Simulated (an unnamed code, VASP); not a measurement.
**Ge3N4 in two plane-wave programs**

Wanted: the spread between two codes on one cell, functional and k mesh. The cell is taken from a series of runs on this material, whose earlier steps may have relaxed, scaled, displaced or heated it; both programs get it as it stands.

Method: plane waves, with VASP 6.6.1 beside it; PBE with D3(BJ), in the unnamed code.

### 1. The starting structure

It takes space group P6_3/m (No. 176, hexagonal). The conventional cell has a = 8.051 Å, b = 8.051 Å, c = 3.084 Å, α = 90.00°, β = 90.00°, γ = 120.00°. Ge has 4 N at 1.83 to 1.85 Å nearest. N has 3 Ge at 1.83 Å nearest. Nearest to N lie 3 Ge at 1.84 to 1.85 Å. Farther neighbours and most contacts between anions are not listed.

Structure file:

```
Ge N
1.0
     8.05093    0.00000    0.00000
    -4.02547    6.97231    0.00000
     0.00000    0.00000    3.08352
Ge N
6 8
Direct
  0.82915 0.23548 0.75000
  0.59366 0.82915 0.25000
  0.23548 0.40634 0.25000
  0.76452 0.59366 0.75000
  0.40634 0.17085 0.75000
  0.17085 0.76452 0.25000
  0.66667 0.33333 0.75000
  0.33333 0.66667 0.25000
  0.66963 0.97272 0.75000
  0.69691 0.66963 0.25000
  0.97272 0.30309 0.25000
  0.02728 0.69691 0.75000
  0.33037 0.02728 0.25000
  0.30309 0.33037 0.75000
```

### 2. VASP: relaxation of cell and atoms, PBE with D3(BJ)

The relaxed volume is the usual yardstick between codes: in a stiff, nearly cubic crystal its relative difference is about their pressure difference at one cell divided by the bulk modulus.

Lines of VASP's logs that name or quote its potential files are left out.

INCAR reads:

```
SYSTEM = Ge3N4
PREC = Accurate
ENCUT = 600
EDIFF = 1E-07
NELM = 120
ISMEAR = 0
SIGMA = 0.02
LREAL = .FALSE.
ALGO = Normal
GGA = PE
IVDW = 12
NBANDS = 76
LORBIT = 11
LWAVE = .FALSE.
LCHARG = .FALSE.
ISIF = 3
IBRION = 2
NSW = 80
EDIFFG = -0.005
LASPH = .TRUE.
GGA_COMPAT = .FALSE.
NELMIN = 4
EFERMI = MIDGAP
KPAR = 4
```

POSCAR reads:

```
Ge3N4
1.0
    8.0509310000      0.0000000000      0.0000000000
   -4.0254660000      6.9723110000      0.0000000000
    0.0000000000      0.0000000000      3.0835210000
Ge N
6 8
Direct
    0.8291482998      0.2354844757      0.7500000811
    0.5936639376      0.8291483269      0.2499999189
    0.2354844864      0.4063361488      0.2499999189
    0.7645156378      0.5936638512      0.7500000811
    0.4063361866      0.1708516731      0.7500000811
    0.1708517002      0.7645155243      0.2499999189
    0.6666667734      0.3333333811      0.7500000811
    0.3333333508      0.6666666189      0.2499999189
    0.6696316187      0.9727169370      0.7500000811
    0.6969147259      0.6696316329      0.2499999189
    0.9727170888      0.3030854476      0.2499999189
    0.0272831071      0.6969146959      0.7500000811
    0.3303683813      0.0272830630      0.2499999189
    0.3030853984      0.3303683671      0.7500000811
```

KPOINTS reads:

```
Automatic mesh
0
Gamma
6 6 8
0 0 0
```

Potentials, in the order of the species: Ge_d and N (PBE family, release 64).

On the command line:

```
mpirun -np 4 vasp_std
```

Numbers of over 12 decimals in the logs are rounded to 6 here.

What it wrote:

```text
[banner, memory and clock lines left out]
running    4 mpi-ranks, on    1 nodes
 distrk:  each k-point on    1 cores,    4 groups
 distr:  one band on    1 cores,    1 groups

 POSCAR found type information on POSCAR GeN
 POSCAR found :  2 types and      14 ions
 LDA part: xc-table for (Slater+PW92), standard interpolation
 POSCAR, INCAR and KPOINTS ok, starting setup
 FFT: planning ... GRIDC
 FFT: planning ... GRID_SOFT
 FFT: planning ... GRID
 WAVECAR not read
 entering main loop
       N       E                     dE             d eps       ncg     rms          rms(c)
DAV:   1     0.210494476768E+04    0.21049E+04   -0.56184E+04  8380   0.469E+03
DAV:   2     0.420578977189E+03   -0.16844E+04   -0.15893E+04  6088   0.131E+03
DAV:   3    -0.519405126273E+02   -0.47252E+03   -0.45026E+03  6544   0.331E+02
DAV:   4    -0.107542363369E+03   -0.55602E+02   -0.54602E+02  7084   0.126E+02
DAV:   5    -0.110290166694E+03   -0.27478E+01   -0.27213E+01  7560   0.276E+01    0.236E+01
DAV:   6    -0.940041429288E+02    0.16286E+02   -0.52660E+01  9096   0.544E+01    0.827E+00
DAV:   7    -0.942786739371E+02   -0.27453E+00   -0.60760E+00  7184   0.998E+00    0.534E+00
DAV:   8    -0.942297527711E+02    0.48921E-01   -0.55737E-01  8552   0.788E+00    0.114E+00
DAV:   9    -0.942089437980E+02    0.20809E-01   -0.13929E-01  8656   0.311E+00    0.291E-01
DAV:  10    -0.942113933468E+02   -0.24495E-02   -0.13938E-02  7856   0.825E-01    0.167E-01
DAV:  11    -0.942122839619E+02   -0.89062E-03   -0.22422E-03  6944   0.331E-01    0.341E-02
DAV:  12    -0.942122985935E+02   -0.14632E-04   -0.11401E-04  8152   0.915E-02    0.158E-02
DAV:  13    -0.942123265116E+02   -0.27918E-04   -0.38737E-05  7496   0.497E-02    0.694E-03
DAV:  14    -0.942123301960E+02   -0.36844E-05   -0.12634E-05  7892   0.184E-02    0.500E-03
DAV:  15    -0.942123302218E+02   -0.25815E-07   -0.33786E-06  7128   0.154E-02    0.265E-03
DAV:  16    -0.942123301050E+02    0.11678E-06   -0.46108E-07  6660   0.370E-03    0.115E-03
DAV:  17    -0.942123299884E+02    0.11660E-06   -0.71156E-08  4256   0.244E-03    0.318E-04
DAV:  18    -0.942123300377E+02   -0.49291E-07   -0.45148E-08  3936   0.223E-03
   1 F= -.97402623E+02 E0= -.97402623E+02  d E =-.974026E+02
[... from here on, the cycles between the ionic steps are left out ...]
   2 F= -.97399147E+02 E0= -.97399147E+02  d E =0.347574E-02
   3 F= -.97413470E+02 E0= -.97413470E+02  d E =-.108478E-01
   8 F= -.97413998E+02 E0= -.97413998E+02  d E =-.210634E-03
   9 F= -.97414153E+02 E0= -.97414153E+02  d E =-.365705E-03
  10 F= -.97414175E+02 E0= -.97414175E+02  d E =-.387756E-03
  11 F= -.97414264E+02 E0= -.97414264E+02  d E =-.888521E-04
  12 F= -.97414427E+02 E0= -.97414427E+02  d E =-.251766E-03
  13 F= -.97414431E+02 E0= -.97414431E+02  d E =-.255494E-03
  14 F= -.97414473E+02 E0= -.97414473E+02  d E =-.419652E-04
  15 F= -.97414494E+02 E0= -.97414494E+02  d E =-.627503E-04
  16 F= -.97414508E+02 E0= -.97414508E+02  d E =-.145181E-04
  17 F= -.97414517E+02 E0= -.97414517E+02  d E =-.230639E-04
  18 F= -.97414528E+02 E0= -.97414528E+02  d E =-.108486E-04
 trial-energy change:   -0.000011  1 .order   -0.000011   -0.000013   -0.000009
 step:   0.8520(harm=  0.8520)  dis= 0.00073  next Energy=   -97.414537 (dE=-0.199E-04)
 bond charge predicted
       N       E                     dE             d eps       ncg     rms          rms(c)
DAV:   1    -0.942546574956E+02   -0.71221E-04   -0.84261E-03  7464   0.427E-01    0.179E-02
DAV:   2    -0.942546667034E+02   -0.92078E-05   -0.15992E-04  8032   0.883E-02    0.114E-02
DAV:   3    -0.942546641554E+02    0.25480E-05   -0.92369E-06  8348   0.173E-02    0.414E-03
DAV:   4    -0.942546640512E+02    0.10417E-06   -0.23477E-06  6968   0.765E-03    0.140E-03
DAV:   5    -0.942546640351E+02    0.16091E-07   -0.20551E-07  4772   0.325E-03
  19 F= -.97414532E+02 E0= -.97414532E+02  d E =-.147536E-04
 curvature:  -1.14 expect dE=-0.470E-05 dE for cont linesearch -0.168E-07
 trial: gam= 0.21561 g(F)=  0.357E-05 g(S)=  0.539E-06 ort =-0.136E-05 (trialstep = 0.387E+00)
 search vector abs. value=  0.935E-05
 reached required accuracy - stopping structural energy minimisation
```

From OUTCAR (step 2):

```text
ion  position               nearest neighbor table
   1  0.829  0.235  0.750-   7 1.83  11 1.84  11 1.84   9 1.85
   2  0.594  0.829  0.250-   8 1.83   9 1.84   9 1.84  10 1.85
   3  0.235  0.406  0.250-   8 1.83  14 1.84  14 1.84  11 1.85
   4  0.765  0.594  0.750-   7 1.83  10 1.84  10 1.84  12 1.85
   5  0.406  0.171  0.750-   7 1.83  13 1.84  13 1.84  14 1.85
   6  0.171  0.765  0.250-   8 1.83  12 1.84  12 1.84  13 1.85
   7  0.667  0.333  0.750-   1 1.83   4 1.83   5 1.83
   8  0.333  0.667  0.250-   3 1.83   6 1.83   2 1.83
   9  0.670  0.973  0.750-   2 1.84   2 1.84   1 1.85
  10  0.697  0.670  0.250-   4 1.84   4 1.84   2 1.85
  11  0.973  0.303  0.250-   1 1.84   1 1.84   3 1.85
  12  0.027  0.697  0.750-   6 1.84   6 1.84   4 1.85
  13  0.330  0.027  0.250-   5 1.84   5 1.84   6 1.85
  14  0.303  0.330  0.750-   3 1.84   3 1.84   5 1.85

  LATTYP: Found a hexagonal cell.
 ALAT       =     8.0509310000
 C/A-ratio  =     0.3830017920

 Subroutine GETGRP returns: Found 12 space group operations
 (whereof  6 operations were pure point group operations)

The static configuration has the point symmetry S_6 .
 The point group associated with its full space group is C_6h.

 Found     40 irreducible k-points:

   k-points           NKPTS =     40   k-points in BZ     NKDIM =     40   number of bands    NBANDS=     76

   dimension x,y,z NGX =    64 NGY =   64 NGZ =   28
   dimension x,y,z NGXF=   128 NGYF=  128 NGZF=   56

   ENCUT  =  600.0 eV  44.10 Ry    6.64 a.u.  16.08 16.08  6.16*2*pi/ulx,y,z

   NELECT =     124.0000    total number of electrons

 k-points in reciprocal lattice and weights: Automatic mesh
   0.00000000  0.00000000  0.00000000       0.003
   0.16666667 -0.00000000  0.00000000       0.021
   0.33333333 -0.00000000  0.00000000       0.021
   0.50000000 -0.00000000  0.00000000       0.010
   0.16666667  0.16666667  0.00000000       0.021
   0.33333333  0.16666667  0.00000000       0.021
  -0.33333333  0.50000000  0.00000000       0.021
   0.33333333  0.33333333  0.00000000       0.007
   0.00000000  0.00000000  0.12500000       0.007
[...]
-0.33333333  0.50000000  0.50000000       0.021
   0.33333333  0.33333333  0.50000000       0.007

 Edisp (eV)   -3.15994

 average (electrostatic) potential at core
       1 -74.0433       2 -74.0433       3 -74.0433       4 -74.0433       5 -74.0433
       6 -74.0433       7 -62.6587       8 -62.6587       9 -62.9416      10 -62.9416
      11 -62.9416      12 -62.9417      13 -62.9416      14 -62.9416

 E-fermi :   6.0264

 k-point     1 :       0.0000    0.0000    0.0000
  band No.  band energies     occupation
    ...
     58       4.1433      2.00000
     59       4.1433      2.00000
     60       4.5612      2.00000
     61       4.7655      2.00000
     62       4.9976      2.00000
     63       7.0553      0.00000
     64       8.4037      0.00000
     65       8.4037      0.00000
     66       8.6214      0.00000
     67       8.8782      0.00000
    ...

 k-point     2 :       0.1667   -0.0000    0.0000
  band No.  band energies     occupation
    ...
     58       3.9971      2.00000
     59       4.1126      2.00000
     60       4.5523      2.00000
     61       4.7875      2.00000
     62       4.9907      2.00000
     63       7.3437      0.00000
     64       8.4069      0.00000
     65       8.5478      0.00000
     66       8.6606      0.00000
     67       8.8931      0.00000
    ...

 k-point     3 :       0.3333   -0.0000    0.0000
  band No.  band energies     occupation
    ...
     58       3.8672      2.00000
     59       4.0013      2.00000
     60       4.5144      2.00000
     61       4.8408      2.00000
     62       4.9687      2.00000
     63       7.8875      0.00000
     64       8.3848      0.00000
     65       8.7483      0.00000
     66       8.7966      0.00000
     67       8.9671      0.00000
    ...

 Edisp (eV)   -3.15987

  Total       0.00177     0.00177    -0.01226    -0.00000     0.00000     0.00000
  in kB       0.01626     0.01626    -0.11241    -0.00001     0.00000     0.00000
  external pressure =       -0.03 kB  Pullay stress =        0.00 kB

  energy-cutoff  :      600.00
  volume of cell :      174.71
      direct lattice vectors                 reciprocal lattice vectors
     8.073748556  0.000000468  0.000000000     0.123858200  0.071509581  0.000000000
    -4.036875188  6.992071351  0.000000000    -0.000000008  0.143019131  0.000000000
     0.000000000 -0.000000000  3.094761131    -0.000000000 -0.000000000  0.323126716

 POSITION                                       TOTAL-FORCE (eV/Angst)
 -----------------------------------------------------------------------------------
      5.74820      1.65588      2.32107        -0.001188     -0.000052      0.000000
      1.44006      5.80603      0.77369        -0.000549     -0.001055     -0.000000
      0.27126      2.84192      0.77369        -0.000639      0.001003     -0.000000
      3.76561      4.15015      2.32107         0.000639     -0.001003     -0.000000
      2.59681      1.18604      2.32107         0.000549      0.001055     -0.000000
     -1.71133      5.33619      0.77369         0.001188      0.000052     -0.000000
      4.03687      2.33069      2.32107        -0.000000     -0.000000      0.000000
     -0.00000      4.66138      0.77369        -0.000000      0.000000     -0.000000
      1.47542      6.80913      2.32107        -0.000041      0.003303      0.000000
      2.91458      4.68232      0.77369        -0.002881      0.001616      0.000000
      6.63459      2.12682      0.77369         0.002840      0.001687      0.000000
     -2.59772      4.86526      2.32107        -0.002840     -0.001687     -0.000000
      2.56145      0.18294      0.77369         0.000041     -0.003303     -0.000000
      1.12230      2.30976      2.32107         0.002881     -0.001616      0.000000
 -----------------------------------------------------------------------------------
    total drift:                               -0.001331     -0.001655      0.000753

  FREE ENERGIE OF THE ION-ELECTRON SYSTEM (eV)
  ---------------------------------------------------
  free  energy   TOTEN  =       -97.4145315572 eV

  energy  without entropy=      -97.4145315572  energy(sigma->0) =      -97.41453156

 reached required accuracy - stopping structural energy minimisation

 total charge
# of ion       s       p       d       tot
------------------------------------------
    1        1.001   1.333  10.356  12.690
    2        1.001   1.333  10.356  12.690
    3        1.001   1.333  10.356  12.690
    4        1.001   1.333  10.356  12.690
    5        1.001   1.333  10.356  12.690
    6        1.001   1.333  10.356  12.690
    7        1.219   2.589   0.000   3.808
    8        1.219   2.589   0.000   3.808
    9        1.214   2.581   0.000   3.795
   10        1.214   2.581   0.000   3.795
   11        1.214   2.581   0.000   3.795
   12        1.214   2.581   0.000   3.795
   13        1.214   2.581   0.000   3.795
   14        1.214   2.581   0.000   3.795
--------------------------------------------------
tot         15.729  28.663  62.134 106.525

[... 3 further parts left out ...]
```

CONTCAR:

```
Ge3N4
   1.00000000000000
     8.0737485563328217    0.0000004681498817    0.0000000000000000
    -4.0368751878469737    6.9920713513159463    0.0000000000000000
     0.0000000000000000   -0.0000000000000000    3.0947611308702117
  Ge              N
     6     8
Direct
     0.8303736160317093    0.2368231630253349    0.7500000810999978
     0.5935505665064178    0.8303736431318984    0.2499999189000022
     0.2368231737252840    0.4064495198934368    0.2499999189000022
     0.7631769504747158    0.5935504801065633    0.7500000810999978
     0.4064495576935819    0.1696263568681018    0.7500000810999978
     0.1696263839682906    0.7631768369746652    0.2499999189000022
     0.6666667734000029    0.3333333810999974    0.7500000810999978
     0.3333333507999967    0.6666666189000026    0.2499999189000022
     0.6696607412917674    0.9738358560218141    0.7500000810999978
     0.6958249294700807    0.6696607554917842    0.2499999189000022
     0.9738360078216890    0.3041752440300257    0.2499999189000022
     0.0261641880783114    0.6958248994699702    0.7500000810999978
     0.3303392587082324    0.0261641439781860    0.2499999189000022
     0.3041751948299206    0.3303392445082159    0.7500000810999978
```

The run keeps the 12 symmetry operations of its start, so it cannot find a distortion of lower symmetry.

[end of part 1 of 2]

[Lines on the potential files, build, host, timing and source positions are cut from VASP's logs without a mark.]

[Logs are printed without paths, hosts, clocks, repeated set-up lines and the standing remarks that a program may print on its own settings, such as how far it seeks lower states.]

[Hosts, paths, dates, database ids (printed as entryN), source tags and the programs' standing remarks are cut or masked in the printed files.]

[VASP runs that did not converge can be left out without a line of their own.]
